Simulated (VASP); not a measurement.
# YP2Pd2 (I4/mmm) in VASP: single point with PBEsol

Aim: the single point of YP2Pd2 with PBEsol.

Program: VASP 6.6.1. These are calculated values, not measurements. Logs are shortened: lines on timing, memory, paths and dates and some standing lists are left out, and cuts for length are marked.

### Step 1. The cell of the first run

The structure is tetragonal, space group I4/mmm (No. 139). The conventional cell has a = 4.042 Å, b = 4.042 Å, c = 9.810 Å, α = 90.00°, β = 90.00°, γ = 90.00°. Y (site symmetry 4/mmm) has 10 P at 3.06 to 3.81 Å and 8 Pd at 3.18 Å and 4 Y at 4.04 Å within 4.1 Å. Within 2.9 Å of P (site symmetry 4mm) lie 1 P at 2.19 Å and 4 Pd at 2.43 Å. Within 3.2 Å of Pd (site symmetry -4m2) lie 4 P at 2.43 Å and 4 Pd at 2.86 Å and 4 Y at 3.18 Å.

### Step 2. Single point, PBEsol

Contents of POSCAR:

```
YP2Pd2
1.0
   -2.0211677473      2.0211677473      4.9052358742
    2.0211677473     -2.0211677473      4.9052358742
    2.0211677473      2.0211677473     -4.9052358742
Y P Pd
1 2 2
Direct
    0.0000000000      0.0000000000      0.0000000000
    0.3883879596      0.3883879596      0.0000000000
    0.6116120404      0.6116120404      0.0000000000
    0.7500000000      0.2500000000      0.5000000000
    0.2500000000      0.7500000000      0.5000000000
```

Contents of INCAR.step1:

```
ALGO = Normal ; EDIFF = 1E-6
ENCUT = 520 ; GGA = PS
ISIF = 2 ; ISMEAR = 0
LASPH = T ; LCHARG = T
LMAXMIX = 4 ; LREAL = F
LWAVE = F ; NBANDS = 28
NELM = 60 ; PREC = Accurate
SIGMA = 0.1
```

Contents of KPOINTS.step1:

```
k-points
0
Gamma
  12 12 12
```

Contents of INCAR.step2:

```
ALGO = Normal ; EDIFF = 1E-6
ENCUT = 520 ; GGA = PS
ICHARG = 11 ; ISIF = 2
ISMEAR = -5 ; LASPH = T
LCHARG = F ; LMAXMIX = 4
LORBIT = 10 ; LREAL = F
LWAVE = F ; NEDOS = 2001
NELM = 60 ; PREC = Accurate
SIGMA = 0.1
```

Contents of KPOINTS.step2:

```
k-points
0
Gamma
  18 18 18
```

Potentials or basis: VASP PAW PBE potentials, release 64 (Y_sv, P, Pd).

Command:

```sh
$ cat potpaw_PBE.64/Y_sv/POTCAR potpaw_PBE.64/P/POTCAR potpaw_PBE.64/Pd/POTCAR > POTCAR
$ cp INCAR.step1 INCAR
$ cp KPOINTS.step1 KPOINTS
$ mpirun -np 1 vasp_std > vasp.out
$ cp INCAR.step2 INCAR
$ cp KPOINTS.step2 KPOINTS
$ mpirun -np 1 vasp_std > vasp.out
```

OUTCAR:

```text
EDIFF = 1E-6
   ENCUT = 520
   GGA = PS
   ICHARG = 11
   ISIF = 2
   ISMEAR = -5
   LASPH = T
   LORBIT = 10
   LREAL = F
   NELM = 60
   PREC = Accurate

 ion  position               nearest neighbor table
   1  0.000  0.000  0.000-   3 3.06   3 3.06   3 3.06   2 3.06   3 3.06   2 3.06   2 3.06   2 3.06
                             5 3.18   4 3.18   5 3.18   4 3.18   4 3.18   4 3.18   5 3.18   5 3.18
   2  0.388  0.388  0.000-   3 2.19   4 2.43   5 2.43   5 2.43   4 2.43   1 3.06   1 3.06   1 3.06
                             1 3.06
   3  0.612  0.612  0.000-   2 2.19   4 2.43   5 2.43   4 2.43   5 2.43   1 3.06   1 3.06   1 3.06
                             1 3.06
   4  0.750  0.250  0.500-   2 2.43   3 2.43   2 2.43   3 2.43   5 2.86   5 2.86   5 2.86   5 2.86
                             1 3.18   1 3.18   1 3.18   1 3.18
   5  0.250  0.750  0.500-   2 2.43   3 2.43   2 2.43   3 2.43   4 2.86   4 2.86   4 2.86   4 2.86
                             1 3.18   1 3.18   1 3.18   1 3.18

  LATTYP: Found a body centered tetragonal cell.
 ALAT       =     4.0423354946
 C/A-ratio  =     2.4269315997

  Lattice vectors:

 A1 = (  -2.0211677473,   2.0211677473,   4.9052358742)
 A2 = (   2.0211677473,  -2.0211677473,   4.9052358742)
 A3 = (   2.0211677473,   2.0211677473,  -4.9052358742)

Analysis of symmetry for initial positions (statically):
=====================================================================
 Subroutine PRICEL returns:
 Original cell was already a primitive cell.

 Routine SETGRP: Setting up the symmetry group for a
 body centered tetragonal supercell.

 Subroutine GETGRP returns: Found 16 space group operations
 (whereof 16 operations were pure point group operations)
 out of a pool of 16 trial point group operations.

The static configuration has the point symmetry D_4h.

Analysis of symmetry for dynamics (positions and initial velocities):
=====================================================================
 Subroutine PRICEL returns:
 Original cell was already a primitive cell.

 Routine SETGRP: Setting up the symmetry group for a
 body centered tetragonal supercell.

 Subroutine GETGRP returns: Found 16 space group operations
 (whereof 16 operations were pure point group operations)
 out of a pool of 16 trial point group operations.

The dynamic configuration has the point symmetry D_4h.

 Subroutine INISYM returns: Found 16 space group operations
 (whereof 16 operations are pure point group operations),
 and found     1 'primitive' translations

----------------------------------------------------------------------------------------

                                     Primitive cell

  volume of cell :      80.1539

  direct lattice vectors                    reciprocal lattice vectors
    -2.021167747  2.021167747  4.905235874     0.000000000  0.247381743  0.101931897
     2.021167747 -2.021167747  4.905235874     0.247381743  0.000000000  0.101931897
     2.021167747  2.021167747 -4.905235874     0.247381743  0.247381743  0.000000000

  length of vectors
     5.677286069  5.677286069  5.677286069     0.267559037  0.267559037  0.349850616

  position of ions in fractional coordinates (direct lattice)
     0.000000000  0.000000000  0.000000000
     0.388387960  0.388387960  0.000000000
     0.611612040  0.611612040  0.000000000
     0.750000000  0.250000000  0.500000000
     0.250000000  0.750000000  0.500000000

  ion indices of the primitive-cell ions
   primitive index   ion index
                 1           1
                 2           2
                 3           3
                 4           4
                 5           5

----------------------------------------------------------------------------------------

 KPOINTS: k-points

Automatic generation of k-mesh.
 Grid dimensions read from file:
 generate k-points for:   18   18   18

 Generating k-lattice:

  Cartesian coordinates                     Fractional coordinates (reciprocal lattice)
     0.000000000  0.013743430  0.005662883     0.055555556  0.000000000  0.000000000
     0.013743430  0.000000000  0.005662883     0.000000000  0.055555556  0.000000000
     0.013743430  0.013743430  0.000000000     0.000000000  0.000000000  0.055555556

  Length of vectors
     0.014864391  0.014864391  0.019436145

  Shift w.r.t. Gamma in fractional coordinates (k-lattice)
     0.000000000  0.000000000  0.000000000

 TETIRR: Found   7414 inequivalent tetrahedra from    34992

 Subroutine IBZKPT returns following result:
 ===========================================

 Found    480 irreducible k-points:

 Following reciprocal coordinates:
            Coordinates               Weight
  0.000000  0.000000  0.000000      1.000000
  0.055556  0.000000 -0.000000      8.000000
  0.111111  0.000000 -0.000000      8.000000
  0.166667 -0.000000  0.000000      8.000000
  0.222222  0.000000  0.000000      8.000000
  0.277778  0.000000 -0.000000      8.000000
[... 16 lines left out ...]
 -0.277778  0.055556  0.000000     16.000000
 -0.222222  0.055556  0.000000     16.000000
 [... further k-points ...]
   k-points           NKPTS =    480   k-points in BZ     NKDIM =    480   number of bands    NBANDS=     24
   number of dos      NEDOS =   2001   number of ions     NIONS =      5
   total plane-waves  NPLWV =  74088
   dimension x,y,z NGX =    42 NGY =   42 NGZ =   42
   dimension x,y,z NGXF=    84 NGYF=   84 NGZF=   84
   ions per type =               1   2   2
   NGX,Y,Z   is equivalent  to a cutoff of  12.30, 12.30, 12.30 a.u.
   NGXF,Y,Z  is equivalent  to a cutoff of  24.60, 24.60, 24.60 a.u.
 SYSTEM =  unknown system
   PREC   = accura    normal or accurate (medium, high low for compatibility)
   ISTART =      0    job   : 0-new  1-cont  2-samecut
   ICHARG =     11    charge: 1-file 2-atom 10-const
   ISPIN  =      1    spin polarized calculation?
   LNONCOLLINEAR =      F non collinear calculations
   LSORBIT =      F    spin-orbit coupling
   LASPH  =      T    aspherical Exc in radial PAW
   ENCUT  =  520.0 eV  38.22 Ry    6.18 a.u.  10.56 10.56 10.56*2*pi/ulx,y,z
   NELM   =     60;   NELMIN=  2; NELMDL=  0     # of ELM steps
   EDIFF  = 0.1E-05   stopping-criterion for ELM
   LREAL  =      F    real-space projection
   EDIFFG = 0.1E-04   stopping-criterion for IOM
   NSW    =      0    number of steps for IOM
   IBRION =     -1    ionic relax: 0-MD 1-quasi-New 2-CG
   NFREE  =      0    steps in history (QN), initial steepest desc. (CG)
   ISIF   =      2    stress and relaxation
   ISYM   =      2    0-nonsym 1-usesym 2-fastsym
   POTIM  = 0.5000    time-step for ionic-motion
   TEBEG  =    0.0;   TEEND  =   0.0 temperature during run
   PSTRESS=    0.0 pullay stress
   NELECT =      41.0000    total number of electrons
   NUPDOWN=      -1.0000    fix difference up-down
   EMIN   =  10.00;   EMAX   =-10.00  energy-range for DOS
   EFERMI =   0.00;   METHOD = LEGACY
   ISMEAR =    -5;   SIGMA  =   0.10  broadening in eV -4-tet -1-fermi 0-gaus
   EFERMI_NEDOS =   21; number of points for ismear=-14 and -15
   IALGO  =     38    algorithm
   IMIX   =      4    mixing-type and parameters
     AMIX     =   0.40;   BMIX     =  1.00
     AMIX_MAG =   1.60;   BMIX_MAG =  1.00
  volume/ion in A,a.u.               =      16.03       108.18
  Fermi-wavevector in a.u.,A,eV,Ry     =   1.309266  2.474154 23.322803  1.714178
  Thomas-Fermi vector in A             =   2.439877
   LORBIT       =     10    0 simple, 1 ext, 2 COOP (PROOUT), +10 PAW based schemes
   GGA     = PS    functional components
   LHFCALC =     F    Hartree Fock is set to
   AEXX    =    0.0000 exact exchange contribution
   IVDW    =     0    specifies the selected vdW correction
   LEPSILON=     F    determine dielectric tensor
   LRPA    =     F    only Hartree local field effects (RPA)
 non-spin polarized calculation
 Fermi weights with tetrahedron method with Bloechl corrections
  energy-cutoff  :      520.00
  volume of cell :       80.15
 maximum number of plane-waves:      2186

 number of electron      41.0000005 magnetization

 Free energy of the ion-electron system (eV)
  ---------------------------------------------------
  ext. energy  EPLUGINS =         0.00000000
  ---------------------------------------------------
  free energy    TOTEN  =       -35.41296418 eV

  energy without entropy =      -35.41296418  energy(sigma->0) =      -35.41296418

 E-fermi :   9.3637     XC(G=0): -12.0485

 val. band max:        9.3667679181   @ k =   0.2778   0.0556   0.0556
 cond. band min:       9.3146948040   @ k =  -0.1111  -0.1667   0.1111
 fundamental gap:     -0.0520731142
 Fermi energy:         9.3637296148

 k-point     1 :       0.0000    0.0000    0.0000
  band No.  band energies     occupation
      1     -33.5923      2.00000
      2     -13.6392      2.00000
      3     -13.6201      2.00000
      4     -13.6201      2.00000
      5      -4.6893      2.00000
      6      -1.2014      2.00000
[... 16 lines left out ...]
     23      10.9585      0.00000
     24      11.2737      0.00000

 k-point     2 :       0.0556    0.0000   -0.0000
  band No.  band energies     occupation
      1     -33.5921      2.00000
      2     -13.6390      2.00000
      3     -13.6246      2.00000
      4     -13.6196      2.00000
      5      -4.6664      2.00000
      6      -1.2096      2.00000
[... 16 lines left out ...]
     23      11.0278      0.00000
     24      11.3868      0.00000
[... 565 lines left out ...]
     23      11.6103      0.00000
     24      11.9922      0.00000

 k-point    24 :      -0.2222    0.0556    0.0000
  band No.  band energies     occupation
      1     -33.5898      2.00000
      2     -13.6804      2.00000
      3     -13.6349      2.00000
      4     -13.6171      2.00000
      5      -4.3648      2.00000
      6      -1.2584      2.00000
[... 16 lines left out ...]
     23      11.5710      0.00000
     24      12.2647      0.00000

 [... further k-points ...]

------------------------ aborting loop because EDIFF is reached ----------------------------------------

  FORCE on cell =-STRESS in cart. coord.  units (eV):
  Direction    XX          YY          ZZ          XY          YZ          ZX
  --------------------------------------------------------------------------------------
  -------------------------------------------------------------------------------------
  Total        0.0735152      0.0735152      0.0925859      0.0000000      0.0000000      0.0000000
  in kB        1.4694788      1.4694788      1.8506787      0.0000000      0.0000000      0.0000000
  external PRESSURE =       1.5965454 kB  Pullay stress =       0.0000000 kB

 VOLUME and BASIS-vectors are now :
 -----------------------------------------------------------------------------
  energy-cutoff  :      520.00
  volume of cell :       80.15
      direct lattice vectors                 reciprocal lattice vectors
    -2.021167747  2.021167747  4.905235874     0.000000000  0.247381743  0.101931897
     2.021167747 -2.021167747  4.905235874     0.247381743  0.000000000  0.101931897
     2.021167747  2.021167747 -4.905235874     0.247381743  0.247381743  0.000000000

 POSITION                                       TOTAL-FORCE (eV/Angst)
 -----------------------------------------------------------------------------------
      0.00000      0.00000      0.00000        -0.000000     -0.000000      0.000000
      0.00000      0.00000      3.81027         0.000000      0.000000      0.014062
      0.00000      0.00000      6.00020         0.000000      0.000000     -0.014062
      0.00000      2.02117      2.45262        -0.000000     -0.000000      0.000000
      2.02117      0.00000      2.45262        -0.000000     -0.000000     -0.000000
 -----------------------------------------------------------------------------------
    total drift:                               -0.000000     -0.000000      0.000000

  FREE ENERGIE OF THE ION-ELECTRON SYSTEM (eV)
  ---------------------------------------------------
  free  energy   TOTEN  =       -35.4129641778 eV

  energy  without entropy=      -35.4129641778  energy(sigma->0) =      -35.41296418

 total charge

# of ion       s       p       d       f       tot
--------------------------------------------------
    1        2.146   6.304   1.022   0.049   9.521
    2        0.994   1.429   0.000   0.000   2.423
    3        0.994   1.429   0.000   0.000   2.423
    4        0.471   0.654   8.661   0.000   9.786
    5        0.471   0.654   8.661   0.000   9.786
--------------------------------------------------
tot          5.076  10.471  18.344   0.049  33.939
```

Wall time 31 min (1 thread of Oxide Virtual Turin-like, shared host); peak memory 1 GiB.

Results:

```
Valence electrons inside the program's atomic spheres : Y 9.52; P 2.42; Pd 9.79
```

Caveat: the PAW data sets were made with another functional, which shifts forces and pressure a little; tetrahedron occupations give inexact forces and stress in metals.
